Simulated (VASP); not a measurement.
# YSn3 in VASP: further runs

YSn3 is run at these levels: PBEsol; tasks: electric field gradients.

All numbers are computed with VASP 6.6.1; they aren't measurements. Logs are shortened: lines on timing, memory, paths and dates and some standing lists are left out, and cuts for length are marked.

**1. The cell of the first run**

Symmetry: P4/mmm, No. 123, tetragonal system. Conventional cell: a = 4.666 Å, b = 4.666 Å, c = 4.573 Å, α = 90.00°, β = 90.00°, γ = 90.00°. Within 4.3 Å of Y (site symmetry 4/mmm) lie 12 Sn at 3.27 to 3.30 Å. Sn (site symmetry mmm) has 4 Y at 3.27 Å and 8 Sn at 3.27 to 3.30 Å within 4.3 Å. Sn (site symmetry 4/mmm) has 8 Sn at 3.27 Å and 4 Y at 3.30 Å within 4.3 Å.

**2. Electric field gradients, PBEsol (zz strain of -2 %)**

File INCAR:

```
SYSTEM = YSn3
PREC = Accurate ; ENCUT = 520
EDIFF = 1E-8 ; ISMEAR = -1
SIGMA = 0.05 ; LREAL = .False.
LASPH = .True. ; NELM = 100
ALGO = Normal ; ISIF = 2
LWAVE = .False. ; LCHARG = .False.
GGA = PS ; LEFG = .True.
NBANDS = 34
```

File KPOINTS:

```
Automatic mesh
0
Gamma
  8 8 8
  0 0 0
```

File POSCAR:

```
YSn3
1.0
    4.6660000000      0.0000000000      0.0000000000
    0.0000000000      4.6660000000      0.0000000000
    0.0000000000      0.0000000000      4.5726800000
Y Sn
1 3
Direct
    0.0000000000      0.0000000000      0.0000000000
    0.0000000000      0.5000000000      0.5000000000
    0.5000000000      0.0000000000      0.5000000000
    0.5000000000      0.5000000000      0.0000000000
```

Potentials or basis: VASP PAW PBE potentials, release 64 (Y_sv, Sn_d).

Command:

```console
$ cat potpaw_PBE.64/Y_sv/POTCAR potpaw_PBE.64/Sn_d/POTCAR > POTCAR
$ mpirun -np 1 vasp_std > vasp.out
```

OUTCAR:

```text
SYSTEM = YSn3
   PREC = Accurate
   ENCUT = 520
   EDIFF = 1E-8
   ISMEAR = -1
   LREAL = .False.
   LASPH = .True.
   NELM = 100
   ISIF = 2
   GGA = PS

 ion  position               nearest neighbor table
   1  0.000  0.000  0.000-   2 3.27   3 3.27   2 3.27   3 3.27   2 3.27   2 3.27   3 3.27   3 3.27
                             4 3.30   4 3.30   4 3.30   4 3.30
   2  0.000  0.500  0.500-   1 3.27   4 3.27   1 3.27   4 3.27   1 3.27   1 3.27   4 3.27   4 3.27
                             3 3.30   3 3.30   3 3.30   3 3.30
   3  0.500  0.000  0.500-   1 3.27   4 3.27   1 3.27   4 3.27   4 3.27   4 3.27   1 3.27   1 3.27
                             2 3.30   2 3.30   2 3.30   2 3.30
   4  0.500  0.500  0.000-   2 3.27   3 3.27   2 3.27   3 3.27   3 3.27   3 3.27   2 3.27   2 3.27
                             1 3.30   1 3.30   1 3.30   1 3.30

  LATTYP: Found a simple tetragonal cell.
 ALAT       =     4.6660000000
 C/A-ratio  =     0.9800000000

  Lattice vectors:

 A1 = (   4.6660000000,   0.0000000000,   0.0000000000)
 A2 = (   0.0000000000,   4.6660000000,   0.0000000000)
 A3 = (   0.0000000000,   0.0000000000,   4.5726800000)

Analysis of symmetry for initial positions (statically):
=====================================================================
 Subroutine PRICEL returns:
 Original cell was already a primitive cell.

 Routine SETGRP: Setting up the symmetry group for a
 simple tetragonal supercell.

 Subroutine GETGRP returns: Found 16 space group operations
 (whereof 16 operations were pure point group operations)
 out of a pool of 16 trial point group operations.

The static configuration has the point symmetry D_4h.

Analysis of symmetry for dynamics (positions and initial velocities):
=====================================================================
 Subroutine PRICEL returns:
 Original cell was already a primitive cell.

 Routine SETGRP: Setting up the symmetry group for a
 simple tetragonal supercell.

 Subroutine GETGRP returns: Found 16 space group operations
 (whereof 16 operations were pure point group operations)
 out of a pool of 16 trial point group operations.

The dynamic configuration has the point symmetry D_4h.

 Subroutine INISYM returns: Found 16 space group operations
 (whereof 16 operations are pure point group operations),
 and found     1 'primitive' translations

----------------------------------------------------------------------------------------

                                     Primitive cell

  volume of cell :      99.5544

  direct lattice vectors                    reciprocal lattice vectors
     4.666000000  0.000000000  0.000000000     0.214316331  0.000000000  0.000000000
     0.000000000  4.666000000  0.000000000     0.000000000  0.214316331  0.000000000
     0.000000000  0.000000000  4.572680000     0.000000000  0.000000000  0.218690134

  length of vectors
     4.666000000  4.666000000  4.572680000     0.214316331  0.214316331  0.218690134

  position of ions in fractional coordinates (direct lattice)
     0.000000000  0.000000000  0.000000000
     0.000000000  0.500000000  0.500000000
     0.500000000  0.000000000  0.500000000
     0.500000000  0.500000000  0.000000000

  ion indices of the primitive-cell ions
   primitive index   ion index
                 1           1
                 2           2
                 3           3
                 4           4

----------------------------------------------------------------------------------------

 KPOINTS: Automatic mesh

Automatic generation of k-mesh.
 Grid dimensions read from file:
 generate k-points for:    8    8    8

 Generating k-lattice:

  Cartesian coordinates                     Fractional coordinates (reciprocal lattice)
[... 40 lines left out ...]
  0.500000  0.125000  0.125000      8.000000
 [... further k-points ...]
   k-points           NKPTS =     75   k-points in BZ     NKDIM =     75   number of bands    NBANDS=     34
   number of dos      NEDOS =    301   number of ions     NIONS =      4
   total plane-waves  NPLWV =  46656
   dimension x,y,z NGX =    36 NGY =   36 NGZ =   36
   dimension x,y,z NGXF=    72 NGYF=   72 NGZF=   72
   ions per type =               1   3
   NGX,Y,Z   is equivalent  to a cutoff of  12.83, 12.83, 13.09 a.u.
   NGXF,Y,Z  is equivalent  to a cutoff of  25.65, 25.65, 26.18 a.u.
 SYSTEM =  YSn3
   PREC   = accura    normal or accurate (medium, high low for compatibility)
   ISTART =      0    job   : 0-new  1-cont  2-samecut
   ICHARG =      2    charge: 1-file 2-atom 10-const
   ISPIN  =      1    spin polarized calculation?
   LNONCOLLINEAR =      F non collinear calculations
   LSORBIT =      F    spin-orbit coupling
   LASPH  =      T    aspherical Exc in radial PAW
   ENCUT  =  520.0 eV  38.22 Ry    6.18 a.u.   8.68  8.68  8.50*2*pi/ulx,y,z
   NELM   =    100;   NELMIN=  2; NELMDL= -5     # of ELM steps
   EDIFF  = 0.1E-07   stopping-criterion for ELM
   LREAL  =      F    real-space projection
   EDIFFG = 0.1E-06   stopping-criterion for IOM
   NSW    =      0    number of steps for IOM
   IBRION =     -1    ionic relax: 0-MD 1-quasi-New 2-CG
   NFREE  =      0    steps in history (QN), initial steepest desc. (CG)
   ISIF   =      2    stress and relaxation
   ISYM   =      2    0-nonsym 1-usesym 2-fastsym
   POTIM  = 0.5000    time-step for ionic-motion
   TEBEG  =    0.0;   TEEND  =   0.0 temperature during run
   PSTRESS=    0.0 pullay stress
   NELECT =      53.0000    total number of electrons
   NUPDOWN=      -1.0000    fix difference up-down
   EMIN   =  10.00;   EMAX   =-10.00  energy-range for DOS
   EFERMI =   0.00;   METHOD = LEGACY
   ISMEAR =    -1;   SIGMA  =   0.05  broadening in eV -4-tet -1-fermi 0-gaus
   EFERMI_NEDOS =   21; number of points for ismear=-14 and -15
   IALGO  =     38    algorithm
   IMIX   =      4    mixing-type and parameters
     AMIX     =   0.40;   BMIX     =  1.00
     AMIX_MAG =   1.60;   BMIX_MAG =  1.00
  volume/ion in A,a.u.               =      24.89       167.96
  Fermi-wavevector in a.u.,A,eV,Ry     =   1.326824  2.507334 23.952543  1.760462
  Thomas-Fermi vector in A             =   2.456182
   LORBIT       =      0    0 simple, 1 ext, 2 COOP (PROOUT), +10 PAW based schemes
   GGA     = PS    functional components
   LHFCALC =     F    Hartree Fock is set to
   AEXX    =    0.0000 exact exchange contribution
   IVDW    =     0    specifies the selected vdW correction
   LEPSILON=     F    determine dielectric tensor
   LRPA    =     F    only Hartree local field effects (RPA)
 non-spin polarized calculation
  energy-cutoff  :      520.00
  volume of cell :       99.55
 maximum number of plane-waves:      2709
 NGX is ok and might be reduce to    36
   NGX = 17   NGY = 17   NGZ = 17

 number of electron      52.9999985 magnetization

 Free energy of the ion-electron system (eV)
  ---------------------------------------------------
  ext. energy  EPLUGINS =         0.00000000
  ---------------------------------------------------
  free energy    TOTEN  =       -21.61182439 eV

  energy without entropy =      -21.59218906  energy(sigma->0) =      -21.60200672

 E-fermi :   8.1863     XC(G=0): -10.8601

 val. band max:        8.1826879603   @ k =   0.5000   0.0000   0.0000
 cond. band min:       8.1891680051   @ k =   0.3750   0.3750   0.1250
 fundamental gap:      0.0064800447
 Fermi energy:         8.1862644739

 k-point     1 :       0.0000    0.0000    0.0000
  band No.  band energies     occupation
      1     -34.9352      2.00000
      2     -14.9829      2.00000
      3     -14.9829      2.00000
      4     -14.9755      2.00000
      5     -13.3958      2.00000
      6     -13.3958      2.00000
[... 877 lines left out ...]
     33      11.5303      0.00000
     34      12.9840      0.00000

 [... further k-points ...]
[... 5 lines left out ...]
  --------------------------------------------------------------------------------------
  -------------------------------------------------------------------------------------
  Total        0.1981985      0.1981985      0.3259197      0.0000000      0.0000000      0.0000000
  in kB        3.1897060      3.1897060      5.2451866      0.0000000      0.0000000      0.0000000
  external PRESSURE =       3.8748662 kB  Pullay stress =       0.0000000 kB

 VOLUME and BASIS-vectors are now :
 -----------------------------------------------------------------------------
  energy-cutoff  :      520.00
  volume of cell :       99.55
      direct lattice vectors                 reciprocal lattice vectors
     4.666000000  0.000000000  0.000000000     0.214316331  0.000000000  0.000000000
     0.000000000  4.666000000  0.000000000     0.000000000  0.214316331  0.000000000
     0.000000000  0.000000000  4.572680000     0.000000000  0.000000000  0.218690134

 POSITION                                       TOTAL-FORCE (eV/Angst)
 -----------------------------------------------------------------------------------
      0.00000      0.00000      0.00000         0.000000      0.000000      0.000000
      0.00000      2.33300      2.28634         0.000000      0.000000      0.000000
      2.33300      0.00000      2.28634         0.000000      0.000000      0.000000
      2.33300      2.33300      0.00000         0.000000      0.000000      0.000000
 -----------------------------------------------------------------------------------
    total drift:                                0.000000      0.000000      0.000000

  FREE ENERGIE OF THE ION-ELECTRON SYSTEM (eV)
  ---------------------------------------------------
  free  energy   TOTEN  =       -21.6118243859 eV

  energy  without entropy=      -21.5921890601  energy(sigma->0) =      -21.60200672

 Electric field gradients (V/A^2)
---------------------------------------------------------------------
 ion       V_xx      V_yy      V_zz      V_xy      V_xz      V_yz
---------------------------------------------------------------------
   1       1.494     1.494    -2.987    -0.000    -0.000     0.000
   2     146.421   -75.468   -70.952    -0.000     0.000    -0.000
   3     -75.468   146.421   -70.952    -0.000    -0.000     0.000
   4     -63.706   -63.706   127.411     0.000    -0.000     0.000
---------------------------------------------------------------------

 Electric field gradients after diagonalization (V/A^2)
 (convention: |V_zz| > |V_xx| > |V_yy|)
----------------------------------------------------------------------
 ion       V_xx      V_yy      V_zz     asymmetry (V_yy - V_xx)/ V_zz
----------------------------------------------------------------------
   1       1.494     1.494    -2.987       0.000
   2     -75.468   -70.952   146.421       0.031
   3     -75.468   -70.952   146.421       0.031
   4     -63.706   -63.706   127.411       0.000
----------------------------------------------------------------------

           NMR quadrupolar parameters

 Cq : quadrupolar parameter    Cq=e*Q*V_zz/h
 eta: asymmetry parameters     (V_yy - V_xx)/ V_zz
 Q  : nuclear electric quadrupole moment in mb (millibarn)
----------------------------------------------------------------------
 ion       Cq(MHz)       eta       Q (mb)
----------------------------------------------------------------------
   1      -0.007       0.000       1.000
   2       0.354       0.031       1.000
   3       0.354       0.031       1.000
   4       0.308       0.000       1.000
----------------------------------------------------------------------
```

It took 4.3 min on 1 thread of Intel Xeon Platinum 8259CL at 2.50GHz (Skylake/Cascade Lake), shared host; peak memory 0.37 GiB.

What came out:

```yaml
Free_energy: -21.6118 eV
Pressure: 0.4 GPa
Band_gap_on_the_k_mesh: zero (an odd number of electrons rules out a gap without spin polarisation)
Largest_electric_field_gradient_by_atom: Y -3.0; Sn +146.4, +127.4 (each value once) V/Å²
```

Levels at points of the mesh, in eV from the Fermi level:
| k point | band 22 | band 23 | band 24 | band 25 | band 26 | band 27 | band 28 | band 29 | band 30 | band 31 |
| --- | --- | --- | --- | --- | --- | --- | --- | --- | --- | --- |
| (0.00, 0.00, 0.00) | -5.19 | -3.27 | -3.27 | -3.08 | 1.20 | 1.27 | 1.27 | 1.29 | 1.86 | 1.86 |
| (0.50, 0.00, 0.00) | -4.46 | -2.97 | -2.79 | -2.13 | -0.43 | -0.27 | 0.00 | 0.62 | 1.40 | 2.41 |
| (0.50, 0.50, 0.00) | -7.76 | -4.97 | -1.59 | -1.59 | -0.63 | -0.07 | 0.70 | 0.70 | 1.54 | 1.69 |
| (0.00, 0.00, 0.50) | -4.57 | -2.92 | -2.92 | -2.21 | -0.42 | -0.42 | 0.07 | 0.57 | 1.36 | 2.38 |
| (0.50, 0.00, 0.50) | -7.68 | -4.98 | -1.73 | -1.66 | -0.93 | -0.20 | 0.51 | 0.52 | 1.61 | 1.91 |
| (0.50, 0.50, 0.50) | -7.35 | -5.25 | -3.84 | -3.84 | -3.75 | 0.70 | 2.33 | 2.46 | 3.20 | 3.31 |

Electric field gradients, principal values (V/Å²):
```csv
atom,least,middle,greatest (by size)
1 Y,1.494,1.494,-2.987
2 Sn,-70.952,-75.468,146.421
3 Sn,-70.952,-75.468,146.421
4 Sn,-63.706,-63.706,127.411
```

Caveat: the cell differs from its parent crystal (zz strain of -2 %); without QUAD_EFG the Cq values of the log hold for a quadrupole moment of 1 mb, not for the nuclei; the PAW data sets were made with another functional, which shifts forces and pressure a little; spin-orbit coupling is left out, which moves the levels of the heavy elements.

[end of part 1 of 2]

The gap in the log of VASP goes by the Fermi energy; the results here count the filled bands.